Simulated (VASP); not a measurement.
# ZrO2: structure and properties in VASP, part 2 of 5

What structure does ZrO2 take at this level, and what are its properties? The start is a cell from a database of measured crystal structures.

VASP 6.6.1; rev-vdW-DF2; plane waves and PAW (Zr_sv, O).

So far, gap on the k-mesh (eV): step 2 (relaxing cell and atoms (rev-vdW-DF2)) 3.42.

**3. Second relaxation**

A relaxation keeps the plane waves of the cell it began with, so it is repeated from the new cell, on a basis made for it.

INCAR reads:

```
SYSTEM = ZrO2
PREC = Accurate
ENCUT = 520
EDIFF = 1E-06
NELM = 100
ISMEAR = 0
SIGMA = 0.05
LREAL = .FALSE.
ALGO = Normal
GGA = MK
AGGAC = 0
LUSE_VDW = .TRUE.
PARAM1 = 0.1234
PARAM2 = 0.711357
ZAB_VDW = -1.8867
LASPH = .TRUE.
NBANDS = 18
LORBIT = 11
LWAVE = .FALSE.
LCHARG = .FALSE.
KPAR = 2
IBRION = 2
NSW = 60
ISIF = 3
EDIFFG = -0.01
```

POSCAR reads:

```
ZrO2
1.0
    0.0000000000      2.5484470487      2.5484470487
    2.5484470487      0.0000000000      2.5484470487
    2.5484470487      2.5484470487      0.0000000000
Zr O
1 2
Direct
    0.0000000000      0.0000000000      0.0000000000
    0.2500000000      0.2500000000      0.2500000000
    0.7500000000      0.7500000000      0.7500000000
```

KPOINTS reads:

```
Automatic mesh
0
Gamma
7 7 7
0 0 0
```

The projector-augmented-wave data sets are Zr_sv and O (PBE family, release 64).

Started as:

```
> mpirun -np 2 vasp_std
```

What it wrote:

```text
[banner, memory and clock lines left out]
running    2 mpi-ranks, on    1 nodes
 distrk:  each k-point on    1 cores,    2 groups
 distr:  one band on    1 cores,    1 groups

 POSCAR found type information on POSCAR ZrO
 POSCAR found :  2 types and       3 ions
 [... a notice as in an earlier step ...]

 [... a notice as in an earlier step ...]

 LDA part: xc-table for (Slater+PW92), standard interpolation
 POSCAR, INCAR and KPOINTS ok, starting setup
 FFT: planning ... GRIDC
 FFT: planning ... GRID_SOFT
 FFT: planning ... GRID
 WAVECAR not read
 entering main loop
       N       E                     dE             d eps       ncg     rms          rms(c)
DAV:   1     0.190524407400E+03    0.19052E+03   -0.14286E+04   720   0.136E+03
DAV:   2    -0.210635935005E+02   -0.21159E+03   -0.20536E+03   868   0.361E+02
DAV:   3    -0.301060896354E+02   -0.90425E+01   -0.90090E+01  1064   0.704E+01
DAV:   4    -0.303819172778E+02   -0.27583E+00   -0.27564E+00   934   0.958E+00
DAV:   5    -0.303857786494E+02   -0.38614E-02   -0.38612E-02   932   0.116E+00    0.241E+01
DAV:   6    -0.240364253175E+02    0.63494E+01   -0.26234E+01   748   0.417E+01    0.856E+00
DAV:   7    -0.239831117724E+02    0.53314E-01   -0.14017E+00   936   0.845E+00    0.666E+00
DAV:   8    -0.239421590324E+02    0.40953E-01   -0.23045E-01   734   0.457E+00    0.765E-01
DAV:   9    -0.239393395546E+02    0.28195E-02   -0.25573E-02   908   0.114E+00    0.421E-01
DAV:  10    -0.239401272301E+02   -0.78768E-03   -0.50572E-03   740   0.723E-01    0.232E-01
DAV:  11    -0.239400471529E+02    0.80077E-04   -0.14106E-03   728   0.356E-01    0.134E-01
DAV:  12    -0.239399911101E+02    0.56043E-04   -0.18846E-04   754   0.123E-01    0.715E-03
DAV:  13    -0.239399917134E+02   -0.60326E-06   -0.46059E-06   880   0.195E-02
   1 F= -.23939992E+02 E0= -.23939992E+02  d E =-.239400E+02
 curvature:   0.00 expect dE= 0.000E+00 dE for cont linesearch  0.000E+00
 trial: gam= 0.00000 g(F)=  0.146E-47 g(S)=  0.863E-05 ort = 0.000E+00 (trialstep = 0.100E+01)
 search vector abs. value=  0.863E-05
 reached required accuracy - stopping structural energy minimisation
```

It took 43 s on 2 MPI ranks of Intel Xeon Platinum 8488C (Sapphire Rapids), shared host; peak memory 0.63 GiB; 84 s of CPU time.

OUTCAR, selected parts (step 3):

```text
  LATTYP: Found a face centered cubic cell.
 ALAT       =     5.0968940974

The static configuration has the point symmetry O_h .

 Found     20 irreducible k-points:

   ENCUT  =  520.0 eV  38.22 Ry    6.18 a.u.   6.70  6.70  6.70*2*pi/ulx,y,z

   NELECT =      24.0000    total number of electrons

 E-fermi :   7.3093

 k-point     1 :       0.0000    0.0000    0.0000
  band No.  band energies     occupation
    ...
      8       1.8471      2.00000
      9       1.8471      2.00000
     10       6.5030      2.00000
     11       6.5030      2.00000
     12       6.5030      2.00000
     13      10.3701      0.00000
     14      10.3701      0.00000
     15      13.5115      0.00000
     16      16.3627      0.00000
     17      16.3627      0.00000
    ...

 k-point     2 :       0.1429    0.0000    0.0000
  band No.  band energies     occupation
    ...
      8       2.0389      2.00000
      9       2.3789      2.00000
     10       6.0402      2.00000
     11       6.1561      2.00000
     12       6.1561      2.00000
     13      10.7196      0.00000
     14      10.7196      0.00000
     15      14.0581      0.00000
     16      15.7623      0.00000
     17      16.0777      0.00000
    ...

Total vdW correction in eV:      3.6163583

  Total       -0.0133751     -0.0133751     -0.0133751      0.0000000      0.0000000      0.0000000
  in kB       -0.6473660     -0.6473660     -0.6473660      0.0000000      0.0000000      0.0000000
  external PRESSURE =      -0.6473660 kB  Pullay stress =       0.0000000 kB

  energy-cutoff  :      520.00
  volume of cell :       33.10
      direct lattice vectors                 reciprocal lattice vectors
     0.000000000  2.548447049  2.548447049    -0.196197916  0.196197916  0.196197916
     2.548447049  0.000000000  2.548447049     0.196197916 -0.196197916  0.196197916
     2.548447049  2.548447049  0.000000000     0.196197916  0.196197916 -0.196197916

 POSITION                                       TOTAL-FORCE (eV/Angst)
 -----------------------------------------------------------------------------------
      0.00000      0.00000      0.00000        -0.000000     -0.000000     -0.000000
      1.27422      1.27422      1.27422         0.000000      0.000000     -0.000000
      3.82267      3.82267      3.82267        -0.000000     -0.000000      0.000000
 -----------------------------------------------------------------------------------
    total drift:                                0.000000      0.000000      0.000000

  FREE ENERGIE OF THE ION-ELECTRON SYSTEM (eV)
  ---------------------------------------------------
  free  energy   TOTEN  =       -23.9399917134 eV

  energy  without entropy=      -23.9399917134  energy(sigma->0) =      -23.93999171

Total vdW correction in eV:      3.6163264

 total charge
# of ion       s       p       d       tot
------------------------------------------
    1        2.167   6.048   1.299   9.514
    2        1.558   3.533   0.000   5.091
    3        1.558   3.533   0.000   5.091
--------------------------------------------------
tot          5.283  13.115   1.299  19.697

[... 5 parts as in an earlier step ...]

[... 6 further parts left out ...]
```

CONTCAR:

```
ZrO2
   1.00000000000000
     0.0000000000000000    2.5484470486999999    2.5484470486999999
     2.5484470486999999    0.0000000000000000    2.5484470486999999
     2.5484470486999999    2.5484470486999999    0.0000000000000000
  Zr              O
     1     2
Direct
     0.0000000000000000    0.0000000000000000    0.0000000000000000
     0.2500000000000000    0.2500000000000000    0.2500000000000000
     0.7500000000000000    0.7500000000000000    0.7500000000000000
```

Little changed from the start: no atom moved by 0.005 Å and no cell edge by 0.1 %.

This step gave:

```yaml
pressure: -0.06474 GPa
scf_cycles_over_all_ionic_steps: 13
gap_on_the_k_mesh: 3.419 eV
least_direct_gap_on_the_k_mesh: 3.867 eV
```

It ends with forces that vanish by symmetry and a pressure of -0.06 GPa. The volume moved by under 0.01 %: the run met its threshold at the first step.

**4. Density, ELF and potential (rev-vdW-DF2)**

A single point on the relaxed cell gives a clean self-consistent state, with density, ELF and potential written out.

Changes to INCAR since step 3:

```diff
@@ -19,7 +19,5 @@
 LWAVE = .FALSE.
-LCHARG = .FALSE.
-KPAR = 2
-IBRION = 2
-NSW = 60
-ISIF = 3
-EDIFFG = -0.01
+LCHARG = .TRUE.
+ISIF = 2
+LELF = .TRUE.
+LVHAR = .TRUE.
```

POSCAR is that of step 3.

KPOINTS is that of step 3.

Started as:

```
> mpirun -np 2 vasp_std
```

What it wrote:

```text
[banner, memory and clock lines left out]
running    2 mpi-ranks, on    1 nodes
 distrk:  each k-point on    2 cores,    1 groups
 distr:  one band on    1 cores,    2 groups

 POSCAR found type information on POSCAR ZrO
 POSCAR found :  2 types and       3 ions
 [... a notice as in an earlier step ...]

 [... a notice as in an earlier step ...]

 LDA part: xc-table for (Slater+PW92), standard interpolation
 POSCAR, INCAR and KPOINTS ok, starting setup
 FFT: planning ... GRIDC
 FFT: planning ... GRID_SOFT
 FFT: planning ... GRID
 WAVECAR not read
 entering main loop
       N       E                     dE             d eps       ncg     rms          rms(c)
[... 4 cycles as in an earlier step ...]
DAV:   5    -0.303857786493E+02   -0.38614E-02   -0.38612E-02   932   0.116E+00    0.241E+01
[... 2 cycles as in an earlier step ...]
DAV:   8    -0.239421590325E+02    0.40953E-01   -0.23045E-01   734   0.457E+00    0.765E-01
[... 2 cycles as in an earlier step ...]
DAV:  11    -0.239400471530E+02    0.80077E-04   -0.14106E-03   728   0.356E-01    0.134E-01
[... 1 cycle as in an earlier step ...]
DAV:  13    -0.239399917135E+02   -0.60332E-06   -0.46059E-06   880   0.195E-02
   1 F= -.23939992E+02 E0= -.23939992E+02  d E =-.521212E-25
```

Run time: 34 s. Hardware: 2 MPI ranks; peak memory 0.5 GiB.

Parts of OUTCAR (step 4):

```text
The static configuration has the point symmetry O_h .

 Found     20 irreducible k-points:

   NELECT =      24.0000    total number of electrons

 E-fermi :   7.3093

Total vdW correction in eV:      3.6163583

  Total       -0.0133751     -0.0133751     -0.0133751      0.0000000      0.0000000     -0.0000000
  in kB       -0.6473660     -0.6473660     -0.6473660      0.0000000      0.0000000     -0.0000000
  external PRESSURE =      -0.6473660 kB  Pullay stress =       0.0000000 kB

 POSITION                                       TOTAL-FORCE (eV/Angst)
 -----------------------------------------------------------------------------------
      0.00000      0.00000      0.00000        -0.000000      0.000000     -0.000000
      1.27422      1.27422      1.27422        -0.000000     -0.000000     -0.000000
      3.82267      3.82267      3.82267         0.000000     -0.000000      0.000000
 -----------------------------------------------------------------------------------
    total drift:                                0.000000      0.000000      0.000000

  FREE ENERGIE OF THE ION-ELECTRON SYSTEM (eV)
  ---------------------------------------------------
  free  energy   TOTEN  =       -23.9399917135 eV

  energy  without entropy=      -23.9399917135  energy(sigma->0) =      -23.93999171

Total vdW correction in eV:      3.6163264

[... 16 parts as in an earlier step ...]
```

Numbers from this step:

```
SCF cycles : 13
```

Valence electrons inside each PAW sphere by angular momentum. Sphere charges, by row:

```
atom  s (e)  p (e)  d (e)  tot (e)
 Zr1  2.167  6.048  1.299    9.514
  O2  1.558  3.533      0    5.091
  O3  1.558  3.533      0    5.091
```

Valence density in the ac plane of a cell with a along [110], b along [-110] and c along [001] of the cube at fractional y = 0.000, with atoms of Zr and O within 0.2 Å of it. It is the smooth field of the valence electrons, not physical close to the nuclei.

Values in e/Å³, 8 rows by 16 columns, each cell a mean:
```
3.9 2.0 0.6 0.7 0.8 0.5 1.2 3.4 3.9 2.0 0.6 0.7 0.8 0.5 1.2 3.4
0.5 0.4 1.0 4.2 5.4 1.8 0.4 0.5 0.5 0.4 1.0 4.2 5.4 1.8 0.4 0.5
0.1 0.1 0.7 3.0 3.9 1.3 0.2 0.1 0.1 0.1 0.7 3.0 3.9 1.3 0.2 0.1
0.0 0.1 0.1 0.3 0.4 0.2 0.1 0.0 0.0 0.1 0.1 0.3 0.4 0.2 0.1 0.0
0.0 0.1 0.2 0.6 0.7 0.3 0.1 0.0 0.0 0.1 0.2 0.6 0.7 0.3 0.1 0.0
0.1 0.2 0.9 4.1 5.4 1.7 0.3 0.1 0.1 0.2 0.9 4.1 5.4 1.7 0.3 0.1
1.1 0.6 0.8 3.1 3.9 1.4 0.5 0.9 1.1 0.6 0.8 3.1 3.9 1.4 0.5 0.9
4.8 2.5 0.5 0.4 0.4 0.4 1.5 4.2 4.8 2.5 0.5 0.4 0.4 0.4 1.5 4.2
```
Columns run along a (7.2 Å), rows up along c (5.1 Å), edges of the conventional cell, whose origin can differ from the input's. Atoms in or near the plane, at fractional coordinates: Zr at (0.00, 0.00), Zr at (0.50, 0.00), O at (0.25, 0.25), O at (0.75, 0.25), O at (0.25, 0.75), O at (0.75, 0.75).

Electrostatic potential energy in the ac plane of a cell with a along [110], b along [-110] and c along [001] of the cube at fractional y = 0.000, with atoms of Zr and O within 0.2 Å of it. With pseudopotentials it is smooth inside the atoms' cores, unlike the true potential.

Ten even steps from '0' (-67 eV) to '9' (4 eV), each cell a mean:
```
01589997200158999720
24798788522479878852
67973259876797325987
99972249999997224999
99995479999999547999
99999999999999999999
99999999999999999999
99999999999999999999
99998799999999879999
99983259999998325999
88972249988897224998
46885478754688547875
02689997410268999741
00489996200048999620
```
Columns run along a (7.2 Å; values clipped at the 3rd and 97th percentile), rows up along c (5.1 Å), edges of the conventional cell, whose origin can differ from the input's. Atoms in or near the plane, at fractional coordinates: Zr at (0.00, 0.00), Zr at (0.50, 0.00), O at (0.25, 0.25), O at (0.75, 0.25), O at (0.25, 0.75), O at (0.75, 0.75).

ELF in the ac plane of a cell with a along [110], b along [-110] and c along [001] of the cube at fractional y = 0.000, with atoms of Zr and O within 0.2 Å of it. It is the smooth field of the valence electrons, not physical close to the nuclei.

Values, 8 rows by 16 columns, each cell a mean:
```
0.78 0.63 0.29 0.48 0.53 0.35 0.48 0.76 0.78 0.63 0.29 0.48 0.53 0.35 0.48 0.76
0.26 0.22 0.63 0.73 0.65 0.74 0.34 0.24 0.26 0.22 0.63 0.73 0.65 0.74 0.34 0.24
0.03 0.22 0.65 0.74 0.72 0.74 0.38 0.06 0.03 0.22 0.65 0.74 0.72 0.74 0.38 0.06
0.02 0.07 0.22 0.34 0.35 0.26 0.11 0.03 0.02 0.07 0.22 0.34 0.35 0.26 0.11 0.03
0.02 0.10 0.34 0.51 0.54 0.42 0.19 0.04 0.02 0.10 0.34 0.51 0.54 0.42 0.19 0.04
0.04 0.23 0.69 0.72 0.64 0.76 0.41 0.06 0.04 0.23 0.69 0.72 0.64 0.76 0.41 0.06
0.45 0.31 0.55 0.74 0.73 0.69 0.30 0.40 0.45 0.31 0.55 0.74 0.73 0.69 0.30 0.40
0.77 0.70 0.28 0.31 0.34 0.21 0.55 0.79 0.77 0.70 0.28 0.31 0.34 0.21 0.55 0.79
```
Columns run along a (7.2 Å), rows up along c (5.1 Å), edges of the conventional cell, whose origin can differ from the input's. Atoms in or near the plane, at fractional coordinates: Zr at (0.00, 0.00), Zr at (0.50, 0.00), O at (0.25, 0.25), O at (0.75, 0.25), O at (0.25, 0.75), O at (0.75, 0.75).

In this run the pressure is -0.06 GPa, small enough to go on.

(Part 2 of 5 ends here.)

[Lines on the potential files, build, host, timing and source positions are cut from VASP's logs without a mark.]

[Logs are printed without paths, hosts, clocks, repeated set-up lines and the standing remarks that a program may print on its own settings, such as how far it seeks lower states.]

[Hosts, paths, dates, database ids (printed as entryN), source tags and the programs' standing remarks are cut or masked in the printed files.]

[A measured line is paired with the nearest computed mode of its activity, which favours agreement.]

[In band tables of VASP the shares of atoms and orbitals are scaled to a sum of 1 inside the atoms' spheres.]
